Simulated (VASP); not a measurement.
# B3Ru2 (P6_3/mmc) in VASP: notebook

Runs on B3Ru2. Level: r2SCAN. Tasks: single point.

All numbers are computed with VASP 6.6.1; they aren't measurements. Logs are shortened: lines on timing, memory, paths and dates and some standing lists are left out, and cuts for length are marked.

### Step 1. The cell of the first run

It takes space group P6_3/mmc (No. 194, hexagonal). Conventional cell: a = 2.910 Å, b = 2.910 Å, c = 12.773 Å, α = 90.00°, β = 90.00°, γ = 120.00°. Within 2.5 Å of B (site symmetry 3m) lie 3 B at 1.85 Å and 4 Ru at 2.18 Å. Within 2.9 Å of B (site symmetry -6m2) lie 6 Ru at 2.19 Å and 2 B at 2.80 Å. Ru (site symmetry 3m) has 7 B at 2.18 to 2.19 Å and 1 Ru at 2.81 Å within 2.9 Å.

### Step 2. Single point, r2SCAN

POSCAR

```
B3Ru2
1.0
    2.9095810335      0.0000000000      0.0000000000
   -1.4547905167      2.5197710894      0.0000000000
    0.0000000000      0.0000000000     12.7728482165
B Ru
6 4
Direct
    0.3333333333      0.6666666667      0.9693053342
    0.6666666667      0.3333333333      0.4693053342
    0.3333333333      0.6666666667      0.5306946658
    0.6666666667      0.3333333333      0.0306946658
    0.3333333333      0.6666666667      0.7500000000
    0.6666666667      0.3333333333      0.2500000000
    0.3333333333      0.6666666667      0.1399492997
    0.6666666667      0.3333333333      0.6399492997
    0.3333333333      0.6666666667      0.3600507003
    0.6666666667      0.3333333333      0.8600507003
```

INCAR.step1

```
ALGO = Normal ; EDIFF = 1E-4
ENCUT = 520 ; GGA = PE
ISMEAR = -1 ; LASPH = T
LCHARG = F ; LREAL = F
LWAVE = T ; NBANDS = 48
NELM = 100 ; PREC = Accurate
SIGMA = 0.1
```

INCAR.step2

```
ALGO = Normal ; EDIFF = 1E-7
ENCUT = 520 ; ISIF = 2
ISMEAR = -1 ; ISTART = 1
LASPH = T ; LCHARG = F
LMIXTAU = T ; LREAL = F
LWAVE = F ; METAGGA = R2SCAN
NBANDS = 48 ; NELM = 100
PREC = Accurate ; SIGMA = 0.1
```

KPOINTS

```
k-points
0
Gamma
  12 12 3
```

Potentials or basis: VASP PAW PBE potentials, release 64 (B, Ru_pv).

Started as:

```bash
cat potpaw_PBE.64/B/POTCAR potpaw_PBE.64/Ru_pv/POTCAR > POTCAR
cp INCAR.step1 INCAR
mpirun -np 1 vasp_std > vasp.out
cp INCAR.step2 INCAR
mpirun -np 1 vasp_std > vasp.out
```

OUTCAR:

```text
EDIFF = 1E-7
   ENCUT = 520
   ISIF = 2
   ISMEAR = -1
   ISTART = 1
   LASPH = T
   LREAL = F
   METAGGA = R2SCAN
   NELM = 100
   PREC = Accurate

 ion  position               nearest neighbor table
   1  0.333  0.667  0.969-   4 1.85   4 1.85   4 1.85   7 2.18  10 2.18  10 2.18  10 2.18
   2  0.667  0.333  0.469-   3 1.85   3 1.85   3 1.85   8 2.18   9 2.18   9 2.18   9 2.18
   3  0.333  0.667  0.531-   2 1.85   2 1.85   2 1.85   9 2.18   8 2.18   8 2.18   8 2.18
   4  0.667  0.333  0.031-   1 1.85   1 1.85   1 1.85  10 2.18   7 2.18   7 2.18   7 2.18
   5  0.333  0.667  0.750-   8 2.19  10 2.19   8 2.19  10 2.19   8 2.19  10 2.19
   6  0.667  0.333  0.250-   7 2.19   9 2.19   7 2.19   9 2.19   7 2.19   9 2.19
   7  0.333  0.667  0.140-   1 2.18   4 2.18   4 2.18   4 2.18   6 2.19   6 2.19   6 2.19   9 2.81

   8  0.667  0.333  0.640-   2 2.18   3 2.18   3 2.18   3 2.18   5 2.19   5 2.19   5 2.19  10 2.81

   9  0.333  0.667  0.360-   3 2.18   2 2.18   2 2.18   2 2.18   6 2.19   6 2.19   6 2.19   7 2.81

  10  0.667  0.333  0.860-   4 2.18   1 2.18   1 2.18   1 2.18   5 2.19   5 2.19   5 2.19   8 2.81

  LATTYP: Found a hexagonal cell.
 ALAT       =     2.9095810335
 C/A-ratio  =     4.3899269584

  Lattice vectors:

 A1 = (   2.9095810335,   0.0000000000,   0.0000000000)
 A2 = (  -1.4547905167,   2.5197710894,   0.0000000000)
 A3 = (   0.0000000000,   0.0000000000,  12.7728482165)

Analysis of symmetry for initial positions (statically):
=====================================================================
 Subroutine PRICEL returns:
 Original cell was already a primitive cell.

 Routine SETGRP: Setting up the symmetry group for a
 hexagonal supercell.

 Subroutine GETGRP returns: Found 24 space group operations
 (whereof 12 operations were pure point group operations)
 out of a pool of 24 trial point group operations.

The static configuration has the point symmetry D_3d.
 The point group associated with its full space group is D_6h.

Analysis of symmetry for dynamics (positions and initial velocities):
=====================================================================
 Subroutine PRICEL returns:
 Original cell was already a primitive cell.

 Routine SETGRP: Setting up the symmetry group for a
 hexagonal supercell.

 Subroutine GETGRP returns: Found 24 space group operations
 (whereof 12 operations were pure point group operations)
 out of a pool of 24 trial point group operations.

The dynamic configuration has the point symmetry D_3d.
 The point group associated with its full space group is D_6h.

 Subroutine INISYM returns: Found 24 space group operations
 (whereof 12 operations are pure point group operations),
 and found     1 'primitive' translations

----------------------------------------------------------------------------------------

                                     Primitive cell

  volume of cell :      93.6439

  direct lattice vectors                    reciprocal lattice vectors
     2.909581033  0.000000000  0.000000000     0.343692095  0.198430723  0.000000000
    -1.454790517  2.519771089  0.000000000     0.000000000  0.396861447  0.000000000
     0.000000000  0.000000000 12.772848216     0.000000000  0.000000000  0.078291074

  length of vectors
     2.909581033  2.909581033 12.772848216     0.396861447  0.396861447  0.078291074

  position of ions in fractional coordinates (direct lattice)
     0.333333333  0.666666667  0.969305334
     0.666666667  0.333333333  0.469305334
     0.333333333  0.666666667  0.530694666
     0.666666667  0.333333333  0.030694666
     0.333333333  0.666666667  0.750000000
     0.666666667  0.333333333  0.250000000
     0.333333333  0.666666667  0.139949300
     0.666666667  0.333333333  0.639949300
     0.333333333  0.666666667  0.360050700
     0.666666667  0.333333333  0.860050700

  ion indices of the primitive-cell ions
   primitive index   ion index
                 1           1
                 2           2
                 3           3
                 4           4
                 5           5
                 6           6
                 7           7
                 8           8
                 9           9
                10          10

----------------------------------------------------------------------------------------

 KPOINTS: k-points

Automatic generation of k-mesh.
 Grid dimensions read from file:
 generate k-points for:   12   12    3

 Generating k-lattice:

  Cartesian coordinates                     Fractional coordinates (reciprocal lattice)
     0.028641008  0.016535894  0.000000000     0.083333333  0.000000000  0.000000000
     0.000000000  0.033071787  0.000000000     0.000000000  0.083333333  0.000000000
     0.000000000  0.000000000  0.026097025     0.000000000  0.000000000  0.333333333

  Length of vectors
     0.033071787  0.033071787  0.026097025

  Shift w.r.t. Gamma in fractional coordinates (k-lattice)
     0.000000000  0.000000000  0.000000000

 Subroutine IBZKPT returns following result:
 ===========================================

 Found     38 irreducible k-points:

 Following reciprocal coordinates:
            Coordinates               Weight
  0.000000  0.000000  0.000000      1.000000
  0.083333  0.000000  0.000000      6.000000
  0.166667  0.000000  0.000000      6.000000
  0.250000  0.000000  0.000000      6.000000
  0.333333  0.000000  0.000000      6.000000
  0.416667  0.000000  0.000000      6.000000
[... 16 lines left out ...]
  0.250000  0.000000  0.333333     12.000000
  0.333333  0.000000  0.333333     12.000000
 [... further k-points ...]
   k-points           NKPTS =     38   k-points in BZ     NKDIM =     38   number of bands    NBANDS=     48
   number of dos      NEDOS =    301   number of ions     NIONS =     10
   total plane-waves  NPLWV =  55296
   dimension x,y,z NGX =    24 NGY =   24 NGZ =   96
   dimension x,y,z NGXF=    48 NGYF=   48 NGZF=  192
   ions per type =               6   4
   NGX,Y,Z   is equivalent  to a cutoff of  13.71, 13.71, 12.49 a.u.
   NGXF,Y,Z  is equivalent  to a cutoff of  27.43, 27.43, 24.99 a.u.
 SYSTEM =  unknown system
   PREC   = accura    normal or accurate (medium, high low for compatibility)
   ISTART =      1    job   : 0-new  1-cont  2-samecut
   ICHARG =      0    charge: 1-file 2-atom 10-const
   ISPIN  =      1    spin polarized calculation?
   LNONCOLLINEAR =      F non collinear calculations
   LSORBIT =      F    spin-orbit coupling
   LASPH  =      T    aspherical Exc in radial PAW
   ENCUT  =  520.0 eV  38.22 Ry    6.18 a.u.   5.41  5.41 23.75*2*pi/ulx,y,z
   NELM   =    100;   NELMIN=  2; NELMDL=  0     # of ELM steps
   EDIFF  = 0.1E-06   stopping-criterion for ELM
   LREAL  =      F    real-space projection
   EDIFFG = 0.1E-05   stopping-criterion for IOM
   NSW    =      0    number of steps for IOM
   IBRION =     -1    ionic relax: 0-MD 1-quasi-New 2-CG
   NFREE  =      0    steps in history (QN), initial steepest desc. (CG)
   ISIF   =      2    stress and relaxation
   ISYM   =      2    0-nonsym 1-usesym 2-fastsym
   POTIM  = 0.5000    time-step for ionic-motion
   TEBEG  =    0.0;   TEEND  =   0.0 temperature during run
   PSTRESS=    0.0 pullay stress
   NELECT =      74.0000    total number of electrons
   NUPDOWN=      -1.0000    fix difference up-down
   EMIN   =  10.00;   EMAX   =-10.00  energy-range for DOS
   EFERMI =   0.00;   METHOD = LEGACY
   ISMEAR =    -1;   SIGMA  =   0.10  broadening in eV -4-tet -1-fermi 0-gaus
   EFERMI_NEDOS =   21; number of points for ismear=-14 and -15
   IALGO  =     38    algorithm
   IMIX   =      4    mixing-type and parameters
     AMIX     =   0.40;   BMIX     =  1.00
     AMIX_MAG =   1.60;   BMIX_MAG =  1.00
  volume/ion in A,a.u.               =       9.36        63.19
  Fermi-wavevector in a.u.,A,eV,Ry     =   1.513534  2.860165 31.168042  2.290786
  Thomas-Fermi vector in A             =   2.623313
   LORBIT       =      0    0 simple, 1 ext, 2 COOP (PROOUT), +10 PAW based schemes
   METAGGA = R2SCAN    functional components
   LHFCALC =     F    Hartree Fock is set to
   AEXX    =    0.0000 exact exchange contribution
   IVDW    =     0    specifies the selected vdW correction
   LEPSILON=     F    determine dielectric tensor
   LRPA    =     F    only Hartree local field effects (RPA)
 non-spin polarized calculation
  energy-cutoff  :      520.00
  volume of cell :       93.64
 maximum number of plane-waves:      2568
 NGX is ok and might be reduce to    24
   NGX = 11   NGY = 11   NGZ = 47

 number of electron      73.9999992 magnetization

 Free energy of the ion-electron system (eV)
  ---------------------------------------------------
  ext. energy  EPLUGINS =         0.00000000
  ---------------------------------------------------
  free energy    TOTEN  =      -149.33802340 eV

  energy without entropy =     -149.25992044  energy(sigma->0) =     -149.29897192

 E-fermi :  10.9314     XC(G=0): -14.4162

 val. band max:       10.9047248143   @ k =   0.2500   0.1667   0.3333
 cond. band min:      10.9557203443   @ k =   0.4167   0.0833   0.0000
 fundamental gap:      0.0509955300
 Fermi energy:        10.9313705089

 k-point     1 :       0.0000    0.0000    0.0000
  band No.  band energies     occupation
      1     -34.2965      2.00000
      2     -34.2810      2.00000
      3     -34.0817      2.00000
      4     -34.0656      2.00000
      5     -33.6317      2.00000
      6     -33.6317      2.00000
[... 40 lines left out ...]
     47      16.7282      0.00000
     48      16.7282      0.00000

 k-point     2 :       0.0833    0.0000    0.0000
  band No.  band energies     occupation
      1     -34.2914      2.00000
      2     -34.2764      2.00000
      3     -34.0773      2.00000
      4     -34.0616      2.00000
      5     -33.6610      2.00000
      6     -33.6598      2.00000
[... 1114 lines left out ...]
 k-point    24 :       0.3333    0.0000    0.3333
  band No.  band energies     occupation
      1     -34.2367      2.00000
      2     -34.2323      2.00000
      3     -34.0293      2.00000
      4     -34.0247      2.00000
      5     -33.9535      2.00000
      6     -33.9528      2.00000
[... 40 lines left out ...]
     47      16.8123      0.00000
     48      17.3188      0.00000

 [... further k-points ...]
[... 5 lines left out ...]
  --------------------------------------------------------------------------------------
  -------------------------------------------------------------------------------------
  Total        0.2416554      0.2416554      0.1672548      0.0000000     -0.0000000      0.0000000
  in kB        4.1345461      4.1345461      2.8616064      0.0000000     -0.0000000      0.0000000
  external PRESSURE =       3.7102329 kB  Pullay stress =       0.0000000 kB

 VOLUME and BASIS-vectors are now :
 -----------------------------------------------------------------------------
  energy-cutoff  :      520.00
  volume of cell :       93.64
      direct lattice vectors                 reciprocal lattice vectors
     2.909581033  0.000000000  0.000000000     0.343692095  0.198430723  0.000000000
    -1.454790517  2.519771089  0.000000000     0.000000000  0.396861447  0.000000000
     0.000000000  0.000000000 12.772848216     0.000000000  0.000000000  0.078291074

 POSITION                                       TOTAL-FORCE (eV/Angst)
 -----------------------------------------------------------------------------------
     -0.00000      1.67985     12.38079        -0.000000     -0.000000      0.014333
      1.45479      0.83992      5.99437        -0.000000     -0.000000      0.014333
     -0.00000      1.67985      6.77848         0.000000     -0.000000     -0.014333
      1.45479      0.83992      0.39206         0.000000     -0.000000     -0.014333
     -0.00000      1.67985      9.57964         0.000000     -0.000000      0.000000
      1.45479      0.83992      3.19321         0.000000     -0.000000      0.000000
     -0.00000      1.67985      1.78755        -0.000000     -0.000000     -0.007858
      1.45479      0.83992      8.17398        -0.000000      0.000000     -0.007858
     -0.00000      1.67985      4.59887        -0.000000      0.000000      0.007858
      1.45479      0.83992     10.98530         0.000000     -0.000000      0.007858
 -----------------------------------------------------------------------------------
    total drift:                               -0.000000      0.000000     -0.000000

  FREE ENERGIE OF THE ION-ELECTRON SYSTEM (eV)
  ---------------------------------------------------
  free  energy   TOTEN  =      -149.3380233994 eV

  energy  without entropy=     -149.2599204403  energy(sigma->0) =     -149.29897192
```

It took 8.2 min on 1 thread of AMD EPYC 9R45 (Zen 5), shared host; peak memory 0.28 GiB.

What came out:

* Free energy: -149.3380 eV
* Pressure: 0.4 GPa
* Largest force: 0.014 eV/Å
* Band gap on the k mesh: zero (band 37 reaches 11.69 eV, above the bottom of band 38 at 9.29 eV)

Forces in eV/Å, atoms in the order of the input:
```
B    0.000  0.000  0.014
B    0.000  0.000  0.014
B    0.000  0.000 -0.014
B    0.000  0.000 -0.014
B    0.000  0.000  0.000
B    0.000  0.000  0.000
Ru   0.000  0.000 -0.008
Ru   0.000  0.000 -0.008
Ru   0.000  0.000  0.008
Ru   0.000  0.000  0.008
```

Caveat: the PAW data sets were made with another functional, which shifts forces and pressure a little.

### Step 3. Single point, r2SCAN

This run uses another cell than the first one, of 8.80 Å³/atom, 0.940 times its volume.

POSCAR

```
B3Ru2
1.0
    2.8501851634      0.0000000000      0.0000000000
   -1.4250925817      2.4683327570      0.0000000000
    0.0000000000      0.0000000000     12.5121046800
B Ru
6 4
Direct
    0.3333333333      0.6666666667      0.9692661302
    0.6666666667      0.3333333333      0.4692661302
    0.3333333333      0.6666666667      0.5307338698
    0.6666666667      0.3333333333      0.0307338698
    0.3333333333      0.6666666667      0.7500000000
    0.6666666667      0.3333333333      0.2500000000
    0.3333333333      0.6666666667      0.1402775690
    0.6666666667      0.3333333333      0.6402775690
    0.3333333333      0.6666666667      0.3597224310
    0.6666666667      0.3333333333      0.8597224310
```

INCAR.step1

```
ALGO = Normal
EDIFF = 1E-4
ENCUT = 520
GGA = PE
ISMEAR = -1
LASPH = True
LCHARG = False
LREAL = False
LWAVE = True
NBANDS = 48
NELM = 60
PREC = Accurate
SIGMA = 0.1
```

INCAR.step2

```
ALGO = Normal
EDIFF = 1E-6
ENCUT = 520
ISIF = 2
ISMEAR = -1
ISTART = 1
LASPH = True
LCHARG = False
LMIXTAU = True
LREAL = False
LWAVE = False
METAGGA = R2SCAN
NBANDS = 48
NELM = 60
PREC = Accurate
SIGMA = 0.1
```

KPOINTS

```
k-points
0
Gamma
  13 13 3
```

Potentials or basis: VASP PAW PBE potentials, release 64 (B, Ru_pv).

Started as:

```bash
cat potpaw_PBE.64/B/POTCAR potpaw_PBE.64/Ru_pv/POTCAR > POTCAR
cp INCAR.step1 INCAR
mpirun -np 1 vasp_std > vasp.out
cp INCAR.step2 INCAR
mpirun -np 1 vasp_std > vasp.out
```

It took 7.9 min on 1 thread of AMD EPYC 9R45 (Zen 5), shared host; peak memory 0.29 GiB.

Results (log left out):

- Free energy: -148.9742 eV
- Pressure: 23.0 GPa
- Largest force: 0.017 eV/Å
- Band gap on the k mesh: zero (band 37 reaches 12.78 eV, above the bottom of band 38 at 10.12 eV)

Forces in eV/Å, atoms in the order of the input:
```
B    0.000  0.000  0.017
B    0.000  0.000  0.017
B    0.000  0.000 -0.017
B    0.000  0.000 -0.017
B    0.000  0.000  0.000
B    0.000  0.000  0.000
Ru   0.000  0.000  0.003
Ru   0.000  0.000  0.003
Ru   0.000  0.000 -0.003
Ru   0.000  0.000 -0.003
```

Stress tensor (GPa, compression positive):
```
20.62  0.00  0.00
 0.00 20.62  0.00
 0.00  0.00 27.64
```

Levels at points of the mesh, in eV from the Fermi level:
```csv
k point,band 35,band 36,band 37,band 38,band 39,band 40,band 41,band 42
"(0.00, 0.00, 0.00)",-2.32,-2.32,-1.41,-1.41,1.40,1.57,3.03,3.03
```

Caveat: the PAW data sets were made with another functional, which shifts forces and pressure a little.

### Step 4. Single point, r2SCAN

This run uses another cell than the first one, of 8.99 Å³/atom, 0.960 times its volume.

POSCAR

```
B3Ru2
1.0
    2.8702575479      0.0000000029      0.0000000000
   -1.4351287764      2.4857159504      0.0000000000
    0.0000000000      0.0000000000     12.6002210000
B Ru
6 4
Direct
    0.3333333333      0.6666666667      0.9692701121
    0.6666666667      0.3333333333      0.4692701121
    0.3333333333      0.6666666667      0.5307298879
    0.6666666667      0.3333333333      0.0307298879
    0.3333333333      0.6666666667      0.7500000000
    0.6666666667      0.3333333333      0.2500000000
    0.3333333333      0.6666666667      0.1401775527
    0.6666666667      0.3333333333      0.6401775527
    0.3333333333      0.6666666667      0.3598224473
    0.6666666667      0.3333333333      0.8598224473
```

INCAR.step1

```
PREC = Accurate
ENCUT = 520
ISMEAR = -1
SIGMA = 0.1
LREAL = F
LASPH = T
NELM = 60
NBANDS = 48
GGA = PE
ALGO = Normal
EDIFF = 1E-4
LWAVE = T
LCHARG = F
```

INCAR.step2

```
PREC = Accurate
ENCUT = 520
EDIFF = 1E-7
ISMEAR = -1
SIGMA = 0.1
LREAL = F
LASPH = T
NELM = 60
ALGO = Normal
ISIF = 2
LWAVE = F
LCHARG = F
METAGGA = R2SCAN
LMIXTAU = T
NBANDS = 48
ISTART = 1
```

KPOINTS

```
Automatic mesh
0
Gamma
  13 13 3
```

Started as:

```bash
cat potpaw_PBE.64/B/POTCAR potpaw_PBE.64/Ru_pv/POTCAR > POTCAR
cp INCAR.step1 INCAR
mpirun -np 1 vasp_std > vasp.out
cp INCAR.step2 INCAR
mpirun -np 1 vasp_std > vasp.out
```

Run time: 9.4 min. Hardware: 1 thread of AMD EPYC 9R45 (Zen 5), shared host; peak memory 0.29 GiB.

It converged, with:

| Item | Value |
| --- | --- |
| Free energy | -149.1940 eV |
| Pressure | 14.6 GPa |
| Largest force | 0.013 eV/Å |
| Band gap on the k mesh | zero (band 37 reaches 12.43 eV, above the bottom of band 38 at 9.82 eV) |

Forces in eV/Å, atoms in the order of the input:
```
B    0.000  0.000  0.013
B    0.000  0.000  0.013
B    0.000  0.000 -0.013
B    0.000  0.000 -0.013
B    0.000  0.000  0.000
B    0.000  0.000  0.000
Ru   0.000  0.000 -0.001
Ru   0.000  0.000 -0.001
Ru   0.000  0.000  0.001
Ru   0.000  0.000  0.001
```

Stress tensor (GPa, compression positive):
```
13.10  0.00  0.00
 0.00 13.10  0.00
 0.00  0.00 17.49
```

Levels at points of the mesh, in eV from the Fermi level:
| k point | band 34 | band 35 | band 36 | band 37 | band 38 | band 39 | band 40 | band 41 | band 42 | band 43 |
| --- | --- | --- | --- | --- | --- | --- | --- | --- | --- | --- |
| (0.00, 0.00, 0.00) | -2.67 | -2.25 | -2.25 | -1.38 | -1.38 | 1.37 | 1.54 | 3.00 | 3.00 | 3.65 |

Caveat: the PAW data sets were made with another functional, which shifts forces and pressure a little.

### Step 5. Summary

| cell | k mesh | gap on the mesh (eV) | pressure (GPa) | largest force (eV/Å) |
| --- | --- | --- | --- | --- |
| a = 2.910, b = 2.910, c = 12.773 Å, angles 90.0, 90.0, 120.0°, 10 atoms | 12 × 12 × 3 | none | 0.4 | 0.01 |
| a = 2.850, b = 2.850, c = 12.512 Å, angles 90.0, 90.0, 120.0°, 10 atoms | 13 × 13 × 3 | none | 23.0 | 0.02 |
| a = 2.870, b = 2.870, c = 12.600 Å, angles 90.0, 90.0, 120.0°, 10 atoms | 13 × 13 × 3 | none | 14.6 | 0.01 |

Alike in all rows: task single point; level r2SCAN; potentials or basis VASP PAW PBE potentials, release 64 (B, Ru_pv); no spin polarisation; cutoff (eV) 520; smearing fermi-dirac 0.1 eV.

Caveats: the PAW data sets were made with another functional, which shifts forces and pressure a little.

Total energies depend on the potentials used, so only differences within one code and one set of settings carry meaning.
